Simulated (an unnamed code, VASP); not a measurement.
This is a calculation of AgB2 for the unnamed code.

Contents of input.yaml:

```yaml
crystal:
  lattice:
    - [3.0, 0.0, 0.0]
    - [-1.5, 2.5980762114, 0.0]
    - [0.0, 0.0, 3.24]
  atoms:
    - { symbol: Ag, position: [0.0, 0.0, 0.0] }
    - { symbol: B, position: [0.6666666667, 0.3333333333, 0.5] }
    - { symbol: B, position: [0.3333333333, 0.6666666667, 0.5] }
hamiltonian:
  xc: rpbe
  pseudopotentials: { kind: paw }
kpoints:
  mp_grid: { grid: [10, 10, 8] }
scf:
  occupations: { method: fermi_dirac, width: 0.05 }
output:
  forces: true
  stress: true
  eigenvalues: true
relax:
  f_tol: 0.01
  max_steps: 40
  cell: { stress_tol: 0.05 }
```

Potentials or basis: unnamed-code PAW.

Command:

```bash
$ dft run input.yaml --threads 2 --pin off --max-ram 5632MiB --backend cpu --events-out ev --progress --plain --runs-dir out
```

Problem. Translate it to VASP 6.6.1. Potentials there: VASP PAW PBE potentials, release 64 (Ag, B).

Solution. As run (the cutoff follows the program's own potentials):

The input INCAR:

```
SYSTEM = AgB2
ALGO = Normal
EDIFF = 1E-6
EDIFFG = -0.02
ENCUT = 600
GGA = RP
IBRION = 2
ISIF = 3
ISMEAR = -1
LASPH = .True.
LCHARG = .False.
LREAL = .False.
LWAVE = .False.
NELM = 80
NSW = 40
PREC = Accurate
SIGMA = 0.05
```

KPOINTS

```
k-points
0
Gamma
  10 10 8
  0 0 0
```

POSCAR

```
AgB2
1.0
    3.0000000000      0.0000000000      0.0000000000
   -1.5000000000      2.5980762114      0.0000000000
    0.0000000000      0.0000000000      3.2400000000
Ag B
1 2
Direct
    0.0000000000      0.0000000000      0.0000000000
    0.6666666667      0.3333333333      0.5000000000
    0.3333333333      0.6666666667      0.5000000000
```

Potentials or basis: VASP PAW PBE potentials, release 64 (Ag, B).

Launch:

```console
$ cat potpaw_PBE.64/Ag/POTCAR potpaw_PBE.64/B/POTCAR > POTCAR
$ mpirun -np 1 vasp_std > vasp.out
```

Both were run:

|  | VASP | unnamed code | unnamed code less VASP |
| --- | --- | --- | --- |
| gap on the k mesh at the Fermi level, each at its own relaxed structure (eV) | none | none | - |
| relaxed volume (Å³/atom) | 11.01 | 11.03 | +0.016 |
| relaxed cell length with the largest relative difference (Å) | 3.036 | 3.038 | +0.0027 |
| energy change over the relaxation (meV/atom) | -499 | -502 | -3.4 |

A gap of «none» marks a metal or a gap that the smearing closes. The two sets of potentials don't hold the same shells in valence.

Caveats: the volume moved by over 15 %; the PAW data sets were made with another functional, which shifts forces and pressure a little (VASP); the plane-wave basis is chosen anew once the cell has moved, so the energies of steps on either side of that aren't comparable (unnamed code); the PAW data sets come from PBE, with cores solved anew for the run's functional, which leaves a small shift of forces and pressure (unnamed code). RPBE and its kin give volumes clearly too large for solids. Zero-point motion and thermal expansion aren't in these numbers.

Cost of the runs:

- unnamed code: 16 s of wall time on 2 threads of an Arm Neoverse V1, started by `dft run input.yaml --threads 2 --pin off --max-ram 5632MiB --backend cpu --events-out ev --progress --plain --runs-dir out`.

Each time is that of a single run on a host shared with other jobs, which can slow it. The unnamed code's time covers its whole relaxation, of 13 steps. The unnamed code was a development build.
